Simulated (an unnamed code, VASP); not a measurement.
# Cross-check of Li2Se between VASP and the unnamed code

One calculation is typed for both programs; each brings its own data sets. How far apart do they land? The cell is taken from a series of runs on this material, whose earlier steps may have relaxed, scaled, displaced or heated it; both programs get it as it stands.

Main program and level: unnamed code; plane waves, with VASP 6.6.1 beside it; HSE06.

### 1. The structure

It takes space group Fm-3m (No. 225, cubic). The conventional cell has a = 6.005 Å, b = 6.005 Å, c = 6.005 Å, α = 90.00°, β = 90.00°, γ = 90.00°. Se has 8 Li at 2.60 Å nearest. Li has 4 Se at 2.60 Å nearest. Farther neighbours and most contacts between anions are not listed.

### 2. VASP: single point, HSE06

A single point takes one fixed geometry, so differences don't come from the geometry; what else differs is listed under the comparison.

Lines of VASP's logs that name or quote its potential files are left out.

The run reads the wave functions of an earlier VASP run, which isn't shown here.

INCAR reads:

```
SYSTEM = Li2Se
PREC = Accurate
ENCUT = 650
EDIFF = 1E-06
NELM = 100
ISMEAR = -1
SIGMA = 0.02
LREAL = .FALSE.
ALGO = Normal
LHFCALC = .TRUE.
AEXX = 0.25
GGA = PE
HFSCREEN = 0.208
LASPH = .TRUE.
NBANDS = 12
PRECFOCK = Fast
LORBIT = 11
LWAVE = .FALSE.
LCHARG = .FALSE.
KPAR = 8
ISIF = 2
```

POSCAR reads:

```
Li2Se
1.0
    0.0000000000      3.0025000000      3.0025000000
    3.0025000000      0.0000000000      3.0025000000
    3.0025000000      3.0025000000      0.0000000000
Se Li
1 2
Direct
    0.0000000000      0.0000000000      0.0000000000
    0.7500000000      0.7500000000      0.7500000000
    0.2500000000      0.2500000000      0.2500000000
```

KPOINTS reads:

```
Automatic mesh
0
Gamma
6 6 6
0 0 0
```

The projector-augmented-wave data sets are Se and Li_sv (PBE family, release 64).

Launch:

```bash
mpirun -np 8 vasp_std
```

Numbers of over 12 decimals in the logs are rounded to 6 here.

The program printed:

```text
[banner, memory and clock lines left out]
running    8 mpi-ranks, on    1 nodes
 distrk:  each k-point on    1 cores,    8 groups
 distr:  one band on    1 cores,    1 groups

 POSCAR found type information on POSCAR SeLi
 POSCAR found :  2 types and       3 ions
|                                                                             |
|           W    W    AA    RRRRR   N    N  II  N    N   GGGG   !!!           |
|           W    W   A  A   R    R  NN   N  II  NN   N  G    G  !!!           |
|           W    W  A    A  R    R  N N  N  II  N N  N  G       !!!           |
|           W WW W  AAAAAA  RRRRR   N  N N  II  N  N N  G  GGG   !            |
|           WW  WW  A    A  R   R   N   NN  II  N   NN  G    G                |
|           W    W  A    A  R    R  N    N  II  N    N   GGGG   !!!           |
|                                                                             |
|     For optimal performance we recommend to set                             |
|       NCORE = 2 up to number-of-cores-per-socket                            |
|     NCORE specifies how many cores store one orbital (NPAR=cpu/NCORE).      |
|     This setting can greatly improve the performance of VASP for DFT.       |
|     The default, NCORE=1 might be grossly inefficient on modern             |
|     multi-core architectures or massively parallel machines. Do your        |
|     Unfortunately you need to use the default for GW and RPA                |
|     calculations (for HF NCORE is supported but not extensively tested      |
|     yet).                                                                   |
|                                                                             |

 LDA part: xc-table for (Slater+PW92), standard interpolation
 found WAVECAR, reading the header
 POSCAR, INCAR and KPOINTS ok, starting setup
 FFT: planning ... GRIDC
 FFT: planning ... GRID_SOFT
 FFT: planning ... GRID
 reading WAVECAR
 the WAVECAR file was read successfully
 initial charge from wavefunction
 entering main loop
       N       E                     dE             d eps       ncg     rms          rms(c)
DAV:   1    -0.125617979361E+02   -0.12562E+02   -0.32125E-01   384   0.527E+00    0.173E+00
DAV:   2    -0.125639751184E+02   -0.21772E-02   -0.88657E-03   520   0.833E-01    0.116E+00
DAV:   3    -0.125634507736E+02    0.52434E-03   -0.33753E-04   580   0.176E-01    0.668E-01
DAV:   4    -0.125632409907E+02    0.20978E-03   -0.56032E-05   456   0.615E-02    0.380E-01
DAV:   5    -0.125631742548E+02    0.66736E-04   -0.32541E-05   552   0.430E-02    0.214E-01
DAV:   6    -0.125631553699E+02    0.18885E-04   -0.79502E-06   472   0.227E-02    0.119E-01
DAV:   7    -0.125631496394E+02    0.57305E-05   -0.33303E-06   440   0.155E-02    0.654E-02
DAV:   8    -0.125631483391E+02    0.13003E-05   -0.12556E-06   352   0.933E-03    0.353E-02
DAV:   9    -0.125631482548E+02    0.84342E-07   -0.49865E-07   304   0.607E-03
   1 F= -.12563148E+02 E0= -.12563148E+02  d E =-.342364E-11
```

Parts of OUTCAR (step 2):

```text
ion  position               nearest neighbor table
   1  0.000  0.000  0.000-   2 2.60   3 2.60   2 2.60   2 2.60   2 2.60   3 2.60   3 2.60   3 2.60

  LATTYP: Found a face centered cubic cell.
 ALAT       =     6.0050000000

 Subroutine GETGRP returns: Found 48 space group operations
 (whereof 48 operations were pure point group operations)

The static configuration has the point symmetry O_h .

 Found     16 irreducible k-points:

   k-points           NKPTS =     16   k-points in BZ     NKDIM =    216   number of bands    NBANDS=     12

   dimension x,y,z NGX =    36 NGY =   36 NGZ =   36
   dimension x,y,z NGXF=    72 NGYF=   72 NGZF=   72

   ENCUT  =  650.0 eV  47.77 Ry    6.91 a.u.   8.83  8.83  8.83*2*pi/ulx,y,z

   NELECT =      12.0000    total number of electrons

 k-points in reciprocal lattice and weights: Automatic mesh
   0.00000000  0.00000000  0.00000000       0.005
   0.16666667  0.00000000  0.00000000       0.037
   0.33333333  0.00000000  0.00000000       0.037
   0.50000000  0.00000000  0.00000000       0.019
   0.16666667  0.16666667  0.00000000       0.028
   0.33333333  0.16666667  0.00000000       0.111
   0.50000000  0.16666667  0.00000000       0.111
  -0.33333333  0.16666667  0.00000000       0.111
  -0.16666667  0.16666667  0.00000000       0.056
[...]
-0.33333333  0.33333333  0.16666667       0.111
  -0.33333333  0.50000000  0.16666667       0.056

  exchange ACFDT corr.  =         0.00000000  see jH, gK, PRB 81, 115126

 average (electrostatic) potential at core
       1 -51.6418       2 -57.2136       3 -57.2136

 E-fermi :   0.7848

 k-point     1 :       0.0000    0.0000    0.0000
  band No.  band energies     occupation
    ...
      2     -47.3976      2.00000
      3     -12.1172      2.00000
      4       0.3439      2.00000
      5       0.3439      2.00000
      6       0.3439      2.00000
      7       4.6912      0.00000
      8       7.0081      0.00000
      9       7.0081      0.00000
     10       7.0081      0.00000
     11      12.0982      0.00000
    ...

 k-point     2 :       0.1667    0.0000    0.0000
  band No.  band energies     occupation
    ...
      2     -47.3988      2.00000
      3     -12.0192      2.00000
      4      -0.7305      2.00000
      5       0.1823      2.00000
      6       0.1823      2.00000
      7       5.4447      0.00000
      8       7.3865      0.00000
      9       7.3865      0.00000
     10       7.6608      0.00000
     11      10.5968      0.00000
    ...

 k-point     3 :       0.3333    0.0000    0.0000
  band No.  band energies     occupation
    ...
      2     -47.4030      2.00000
      3     -11.8065      2.00000
      4      -2.2138      2.00000
      5      -0.0969      2.00000
      6      -0.0969      2.00000
      7       6.2064      0.00000
      8       7.5154      0.00000
      9       7.5154      0.00000
     10       8.8968      0.00000
     11      11.1173      0.00000
    ...

  Total       -0.2808100     -0.2808100     -0.2808100      0.0000000      0.0000000      0.0000000
  in kB       -8.3108243     -8.3108243     -8.3108243      0.0000000      0.0000000      0.0000000
  external PRESSURE =      -8.3108243 kB  Pullay stress =       0.0000000 kB

  energy-cutoff  :      650.00
  volume of cell :       54.14
      direct lattice vectors                 reciprocal lattice vectors
     0.000000000  3.002500000  3.002500000    -0.166527893  0.166527893  0.166527893
     3.002500000  0.000000000  3.002500000     0.166527893 -0.166527893  0.166527893
     3.002500000  3.002500000  0.000000000     0.166527893  0.166527893 -0.166527893

 POSITION                                       TOTAL-FORCE (eV/Angst)
 -----------------------------------------------------------------------------------
      0.00000      0.00000      0.00000         0.000000     -0.000000     -0.000000
      4.50375      4.50375      4.50375         0.000000      0.000000      0.000000
      1.50125      1.50125      1.50125        -0.000000     -0.000000     -0.000000
 -----------------------------------------------------------------------------------
    total drift:                                0.000000      0.000000      0.000000

  FREE ENERGIE OF THE ION-ELECTRON SYSTEM (eV)
  ---------------------------------------------------
  free  energy   TOTEN  =       -12.5631482548 eV

  energy  without entropy=      -12.5631482548  energy(sigma->0) =      -12.56314825

 total charge
# of ion       s       p       d       tot
------------------------------------------
    1        1.431   2.549   0.003   3.983
    2        2.017   0.057   0.000   2.074
    3        2.017   0.057   0.000   2.074
--------------------------------------------------
tot          5.465   2.663   0.003   8.131

[... 3 further parts left out ...]
```

The run ends at a pressure of -0.83 GPa.

### 3. The unnamed code: single point, HSE06

Unnamed-code runs on PAW files that the input asks for by source.

The same cell, functional, mesh and smearing now go to the unnamed code, which takes its cutoff from its data sets.

input.yaml reads:

```yaml
crystal:
  lattice:
    - [0.0, 3.0025, 3.0025]
    - [3.0025, 0.0, 3.0025]
    - [3.0025, 3.0025, 0.0]
  atoms:
    - { symbol: Se, position: [0.0, 0.0, 0.0] }
    - { symbol: Li, position: [0.75, 0.75, 0.75] }
    - { symbol: Li, position: [0.25, 0.25, 0.25] }
kpoints:
  mp_grid: { grid: [6, 6, 6] }
scf:
  occupations: { method: fermi_dirac, width: 0.02 }
  n_extra_bands: 8
hamiltonian:
  xc: hse06
  pseudopotentials: { kind: paw, source: dft }
output:
  forces: true
  core_levels:
    shells: { Se: ["3p", "3d"] }
    counted_from: conduction_bottom
    add_spin: false
```

Launch:

```bash
dft run input.yaml --threads 4 --pin off --max-ram 8192MiB --backend cpu --events-out ev --progress --plain --runs-dir out
```

The program printed:

```text
scf.n_extra_bands = 8 over 11 filled bands (N_el = 22.0): the run solves 19 bands
Engine: dft, aarch64-unknown-linux-gnu
Pseudopotentials: kind: paw
Pseudopotential: Se, paw, valence charge 16, recommended cutoff 580 eV (normal), Se.paw
Pseudopotential: Li, paw, valence charge 3, recommended cutoff 780 eV (normal), Li.paw
Functional definition: HSE06
  parameter a = 0.25
  parameter omega = 0.11/bohr
  exchange = pbe_x - a*pbe_x_sr(omega) + a*exact_x_sr(omega)
  correlation = pbe_c
Crystal: 3 atoms, lattice volume = 54.135 Å³
Basis set: ecut = 780 eV, 2685 PW (Γ), exchange–correlation on 80×80×80 points (8 copies of the dense FFT grid, shifted against one another)
Bands: 19, of which v1, the nominal top of the filled ones, is band 11 counted from 1 (10 counted from 0)
Symmetry: 48 space group operations
Space group: Fm-3m (ITA 225), of the structure as read, at distance tolerance 3.8e-5 Å
k-points: 16 of 216
Non-local potential: Se, projectors of the file, l = 0: 2, l = 1: 2, l = 2: 3, l = 3: 1
Non-local potential: Li, projectors of the file, l = 0: 2, l = 1: 1, l = 2: 2
PAW form: soft (Blöchl's): semilocal exchange-correlation on the pseudo side does not see the compensation charge
PAW frozen core: Se, regenerated for the run's functional, and the local potential with it (the file was generated under x = pbe(κ = 0.804, μ = 0.219515), c = pbe(β = 0.066725))
PAW one-centre angular grid: Se, 590 points (default); XC on 64 Gauss nodes
PAW one-centre angular grid: Li, 110 points (default); XC on 64 Gauss nodes
Initial density: superposition of atomic densities (chi_scale 0.1, normalization cell, long waves kept (reshape's long-wave potential 0.00 eV rms))
Initial wavefunctions: pseudopotential atomic-orbital guess
Functional: x = pbe(κ = 0.804, μ = 0.219515), c = pbe(β = 0.066725), warm-up for x = pbe(κ = 0.804, μ = 0.219515) + 0.25 (exact − pbe) at short range (hse, ω = 0.207870 Å⁻¹), c = pbe(β = 0.066725); HSE06 as pw.x's `hse` composes it (authors' and Libxc's form: `xc: wpbeh`)
SCF iter   1: F=—  HF=-5882.437113 eV  |F-HF|=—  |Δ(HF+E_count)|=         —  Δρ=3.76e-2  dr2=4.07e-1  ethr=1.00e-1  ⟨swp⟩=6.8  Hψ=1109  notcnv=0
preconditioner: auto → none  [insulator: Δε(μ)=2.718 eV  Ē_g=12.689 eV  σ=0.020 eV  W_gap=1.00  n_scr=14 (ndim 8)  ℏωp=14.3 eV  f_vac=0.000  D(μ)=0.00/eV (n_scr^D=0)]
SCF iter   2: F=—  HF=-5882.329856 eV  |F-HF|=—  |Δ(HF+E_count)|=   1.07e-1  Δρ=1.47e-2  dr2=7.90e-2  ethr=1.85e-3  ⟨swp⟩=3.7  Hψ=727  notcnv=0  defer=2
iter 3 solved again at ethr=2.26e-5 eV; its pass at ethr=3.59e-4 eV (dr2=4.97e-3 eV) is discarded
SCF iter   3: F=—  HF=-5882.328270 eV  |F-HF|=—  |Δ(HF+E_count)|=   1.59e-3  Δρ=3.06e-3  dr2=5.08e-3  ethr=2.26e-5  ⟨swp⟩=2.9  Hψ=1325  notcnv=1  defer=4
SCF iter   4: F=-5882.327282 eV  HF=-5882.327234 eV  |F-HF|=4.78e-5  |Δ(HF+E_count)|=   1.04e-3  Δρ=7.23e-4  dr2=2.03e-4  ethr=2.26e-5  ⟨swp⟩=3.8  Hψ=874  notcnv=0  defer=6
SCF 1 stopped early in 4 iterations: F = -5882.327282 eV  dr2 = 2.03e-4
  greatest PAW one-centre occupation: 0.997 electrons in one spin orbital (limit 2), on the Se atom at site 0 (counted from 0), in its partial waves of l = 2
Initial density: handed on by an earlier stage of this run
Initial wavefunctions: those handed on with the density
Functional: x = pbe(κ = 0.804, μ = 0.219515) + 0.25 (exact − pbe) at short range (hse, ω = 0.207870 Å⁻¹), c = pbe(β = 0.066725); HSE06 as pw.x's `hse` composes it (authors' and Libxc's form: `xc: wpbeh`)
Exchange kernel: α = 0.2500, screened, ω = 0.2079 Å⁻¹, Wigner–Seitz truncation, v(0) = 1046.8136 eV·Å³, q-mesh 6×6×6, nearest image of the exchange supercell L = 25.48 Å, pair-density grid 24×24×24, without the augmentation charges, whose exchange is taken in its separable form by FFT convolution over the k-point mesh (sized by the pseudopotential files, 32×32×32 at the most), smooth part of the exact exchange by density-matrix convolution
Frozen-core exchange: fock
SCF iter   1: F=—  HF=-5884.199069 eV  |F-HF|=—  |Δ(HF+E_count)|=         —  Δρ=2.65e-3  dr2=4.30e-3  ethr=9.23e-6  ⟨swp⟩=5.6  Hψ=1270  notcnv=0
preconditioner: auto → none  [insulator: Δε(μ)=3.815 eV  Ē_g=14.434 eV  σ=0.020 eV  W_gap=1.00  n_scr=14 (ndim 8)  ℏωp=14.3 eV  f_vac=0.044  D(μ)=0.00/eV (n_scr^D=0)]
SCF iter   2: F=—  HF=-5884.194610 eV  |F-HF|=—  |Δ(HF+E_count)|=   4.46e-3  Δρ=8.88e-4  dr2=6.78e-4  ethr=9.23e-6  ⟨swp⟩=3.9  Hψ=797  notcnv=0
SCF iter   3: F=—  HF=-5884.194410 eV  |F-HF|=—  |Δ(HF+E_count)|=   2.00e-4  Δρ=1.62e-4  dr2=2.10e-4  ethr=1.30e-6  ⟨swp⟩=3.0  Hψ=561  notcnv=0
SCF iter   4: F=—  HF=-5884.197753 eV  |F-HF|=—  |Δ(HF+E_count)|=   3.34e-3  Δρ=2.97e-4  dr2=1.75e-5  ethr=4.32e-8  ⟨swp⟩=4.1  Hψ=879  notcnv=0  defer=1
SCF iter   5: F=-5884.197737 eV  HF=-5884.197737 eV  |F-HF|=1.08e-7  |Δ(HF+E_count)|=   1.56e-5  Δρ=1.01e-5  dr2=9.27e-7  ethr=4.32e-8  ⟨swp⟩=4.0  Hψ=718  notcnv=0
SCF 2 stopped early in 5 iterations: F = -5884.197737 eV  dr2 = 9.27e-7
hybrid outer 1: dexx = +3.697e-3 eV, tail = 1.14e-5 eV
Exchange kernel: α = 0.2500, screened, ω = 0.2079 Å⁻¹, Wigner–Seitz truncation, v(0) = 1046.8136 eV·Å³, q-mesh 6×6×6, nearest image of the exchange supercell L = 25.48 Å, pair-density grid 24×24×24, without the augmentation charges, whose exchange is taken in its separable form by FFT convolution over the k-point mesh (sized by the pseudopotential files, 32×32×32 at the most), smooth part of the exact exchange by density-matrix convolution
Frozen-core exchange: fock
SCF iter   1: F=—  HF=-5884.197866 eV  |F-HF|=—  |Δ(HF+E_count)|=         —  Δρ=3.21e-5  dr2=6.84e-7  ethr=2.60e-7  ⟨swp⟩=5.1  Hψ=822  notcnv=0
preconditioner: auto → none  [insulator: Δε(μ)=3.822 eV  Ē_g=14.419 eV  σ=0.020 eV  W_gap=1.00  n_scr=14 (ndim 8)  ℏωp=14.3 eV  f_vac=0.051  D(μ)=0.00/eV (n_scr^D=0)]
SCF iter   2: F=-5884.197866 eV  HF=-5884.197866 eV  |F-HF|=3.79e-9  |Δ(HF+E_count)|=   5.26e-8  Δρ=8.72e-6  dr2=4.54e-8  ethr=2.89e-9  ⟨swp⟩=4.0  Hψ=704  notcnv=0
SCF 3 converged in 2 iterations: F = -5884.197866 eV  dr2 = 4.54e-8
  Residual-converged pass: ⟨swp⟩=3.0  Hψ=545  notcnv=0  max |occ|·‖R‖ = 6.6e-6 eV (tolerance 6.7e-6 eV)  dr2=4.52e-8  dr2_onsite=1.33e-8  max |Δocc| = 0.0e0
hybrid outer 2: dexx = +3.679e-7 eV, tail = 1.20e-7 eV, Δε = 3.53e-3 eV (about 3.90e-4 eV left of the loop's levels)
── core hole 1/2: 3p of Se 0 ──
── 3p of Se 0: 158.734 eV over the cell without the hole, in 19 iterations ──
── core hole 2/2: 3d of Se 0 ──
── 3d of Se 0: 55.506 eV over the cell without the hole, in 17 iterations ──
hybrid SCF converged: 2 outer / 7 inner (+4 warm-up), last move |dexx| = 3.68e-7 eV, tail = 1.20e-7 eV
Stability not checked: this state was not tested for a lower state beside it, because the functional holds exact exchange (a hybrid, or Hartree-Fock), whose exchange loop this test does not read (fock_operator; see scf.lower_state_search)
Free energy (F): -5884.197867 eV
Frozen-core exchange: fock
Harris-Foulkes:  -5884.197867 eV  (|F-HF|=3.79e-9)
Internal energy: -5884.197867 eV  (E = F + TS)
E sigma→0 (E₀):  -5884.197867 eV
Fermi energy:    4.957727 eV
--- Per-component energies (eV) ---
  E_band       = -648.666437
  E_kinetic    = 299.414445
  E_local      = -3142.478380  (includes V_loc(G=0)·N_el)
  E_nonlocal   = -683.298767
  E_hartree    = 1192.826173
  E_xc         = -162.888961
  E_vxc        = -135.544635  (∫ρ·V_xc dr)
  E_exx        = -91.304697  (= α·E_x^exact, valence–valence)
  E_paw        = -1581.061394  (= ΣΔE_a)
  E_vpaw       = 810.196542  (= ΣTr[D̂ρ^β])
  E_aug_tail   = -0.000007  (compensation charges beyond the density's cutoff)
  E_ewald      = -1714.336072
  E_core_change = -1.070211  (= ΣΔE_core)
  E_smearing   = -0.000000  (= −TS)
  E_closure    = 0.000005  (closes the sum)
  Σ components = -5884.197867   (vs F -5884.197867, Δ=0.00e0)
--- Forces (eV/Å), atoms counted from 1 ---
  atom   1  Se     0.00000000    -0.00000000    -0.00000000
  atom   2  Li    -0.00000000     0.00000000     0.00000000
  atom   3  Li    -0.00000000     0.00000000     0.00000000
  max |Σ_I F_I| component: 2.08e-17 eV/Å
--- Band table (eV; the first three rows and the last of 16) ---
  k-point 0: bands = [... 7 lower, -9.3993, 3.0467, 3.0467, 3.0467, 7.3859, 9.7047, 9.7047, 9.7047, ... 2 higher]
  k-point 1: bands = [... 7 lower, -9.3018, 1.9693, 2.8844, 2.8844, 8.1395, 10.0843, 10.0843, 10.3592, ... 2 higher]
  k-point 2: bands = [... 7 lower, -9.0897, 0.4837, 2.6041, 2.6041, 8.8971, 10.2128, 10.2128, 11.5979, ... 2 higher]
  k-point 15: bands = [... 7 lower, -8.8376, 0.7471, 1.2210, 1.2571, 8.1949, 11.1537, 11.7457, 13.5112, ... 2 higher]
  guard bands above this table: 2 of the run's 19 bands. The solve was not asked for them (output.publish_guard_bands: true or output.eigenvalues: true publishes all)
--- Core levels from the conduction bottom, as differences alone (as output.core_levels.counted_from types it; a hole's nearest image at 4.2 Å) ---
  the holes have no spin, as output.core_levels.add_spin types it
  atom         alike  shell      binding/eV   shift/eV difference/eV images/eV   SCF
  Se 0             1     3p               –     +0.000       158.734         –    19
  Se 0             1     3d               –     +0.000        55.506         –    17
  the dataset of Se with a 3p hole: scattering error 0.001 eV; free atom: Dirac core, large and small components
  the two lines of Se's 3p: 3p1/2 +3.947 eV and 3p3/2 -1.973 eV off its levels, 1 : 2 in strength
  the dataset of Se with a 3d hole: scattering error 0.001 eV; free atom: Dirac core, large and small components
  the two lines of Se's 3d: 3d3/2 +0.507 eV and 3d5/2 -0.338 eV off its levels, 2 : 3 in strength
  Se 0 3p: filled_band_counts_differ_across_k_points
  Se 0 3d: filled_band_counts_differ_across_k_points
```

The job ended after 45 s (4 threads of Arm Neoverse V2, shared host; peak memory 4.4 GiB).

Reading the cycles: dr2 is the Hartree energy of the density residual (eV), the measure of convergence; HF is the Harris–Foulkes estimate of the energy, which meets the free energy F at convergence.

### 4. Comparison

Known differences besides the potentials themselves: exact exchange at q = 0 is treated differently, which shows on coarse meshes; VASP keeps PBE cores, the unnamed code makes them for the functional; the data sets hold 22 valence electrons in the unnamed code (on PAW files that the input asks for by source) and 12 in VASP; the cutoff is 780 eV in the unnamed code and 650 eV in VASP; VASP takes a coarser grid for exact exchange (PRECFOCK = Fast). Total energies have different zeros and are not compared.

The two programs side by side:

```tsv
quantity	unnamed code	VASP	difference
gap on the k mesh (eV)	3.822	3.832	-0.010
```

A gap on the mesh is an upper bound, since the band edges may lie between its points.

### 5. Outcome

```json
{
 "difference in gap on the k mesh (single point, HSE06)": "-0.0098 eV"
}
```

**Reading.** The difference in gap on the k mesh is -0.0098 eV (single point, HSE06), within the 0.08 eV picked in this series as the mark of a large difference. The data sets hold unlike numbers of valence electrons (22 in the unnamed code and 12 in VASP), so part of the differences may come from the potentials. How closely two codes agree says nothing of how well the functional describes the real material.

[Lines on the potential files, build, host, timing and source positions are cut from VASP's logs without a mark.]

[Logs are printed without paths, hosts, clocks, repeated set-up lines and the standing remarks that a program may print on its own settings, such as how far it seeks lower states.]

[Hosts, paths, dates, database ids (printed as entryN), source tags and the programs' standing remarks are cut or masked in the printed files.]

[VASP runs that did not converge can be left out without a line of their own.]
